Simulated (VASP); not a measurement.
CoMo:

```
Mo Co
1.0
     2.69493    0.00000    0.00000
    -1.34746    2.33388    0.00000
     0.00000    0.00000    4.18362
Mo Co
1 1
Direct
  0.00000 0.00000 0.00000
  0.33333 0.66667 0.50000
```

The cell comes from a database or a generator and needn't be the stable form of this composition.

| Quantity | Value |
| --- | --- |
| Program | VASP 6.6.1 |
| Task | relaxation of cell and atoms |
| Functional | PBEsol |
| Dispersion | D4 |
| Potentials or basis | VASP PAW PBE potentials, release 64 (Mo_sv, Co) |
| Cutoff | 600 eV |
| k mesh | 11 × 11 × 7 |
| Occupations | gaussian, width 0.05 eV |
| Spin | collinear spin, ferromagnetic start |
| Starting moments | [1.0, 2.0] μB |
| Fixed moment | 1 μB |
| Hubbard terms | Co d U = 8 eV, J = 0.5 eV, Mo d U = 5.3 eV, J = 0.5 eV |

At the start: pressure 11.0 GPa; volume 13.16 Å³/atom.

**Question.** Where does the relaxation end?

**Answer.** Over 8 steps the energy falls by 50.0 meV/atom and the volume is 13.98 Å³/atom (+6.3 %); space group P-6m2 (No. 187, to 0.05 Å); moment 1.00 μB per cell.

Step by step:
```csv
step,energy change (eV),largest force (eV/Å),pressure (GPa),volume (Å³)
1,0.0000,0.0000,10.99,26.31
2,-0.0412,0.0000,-9.33,29.87
3,-0.0904,0.0000,-2.06,28.27
4,-0.0980,0.0000,0.70,27.89
5,-0.0999,0.0000,-0.23,28.00
6,-0.0999,0.0000,-0.26,28.01
7,-0.0999,0.0000,0.10,27.94
8,-0.1000,0.0000,-0.01,27.96
```

Final structure:
```yaml
crystal:
  lattice:
    - [2.70198, 0.00000, 0.00000]
    - [-1.35099, 2.33998, 0.00000]
    - [0.00000, 0.00000, 4.42297]
  atoms:
    - { symbol: Mo, position: [0.00000, 0.00000, 0.00000] }
    - { symbol: Co, position: [0.33333, 0.66667, 0.50000] }
```

Caveat: the moment is held away from its start; the PAW data sets were made with another functional, which shifts forces and pressure a little; the total moment is fixed, so each spin has its own Fermi level; the U is typed as a test and isn't derived for this compound.

The PBEsol+D4+U cell relaxation behind this (2 atoms in its input) took 7.2 min on one MPI rank of Intel Xeon Platinum 8375C (Ice Lake). The host was shared with other jobs, which can slow a run.
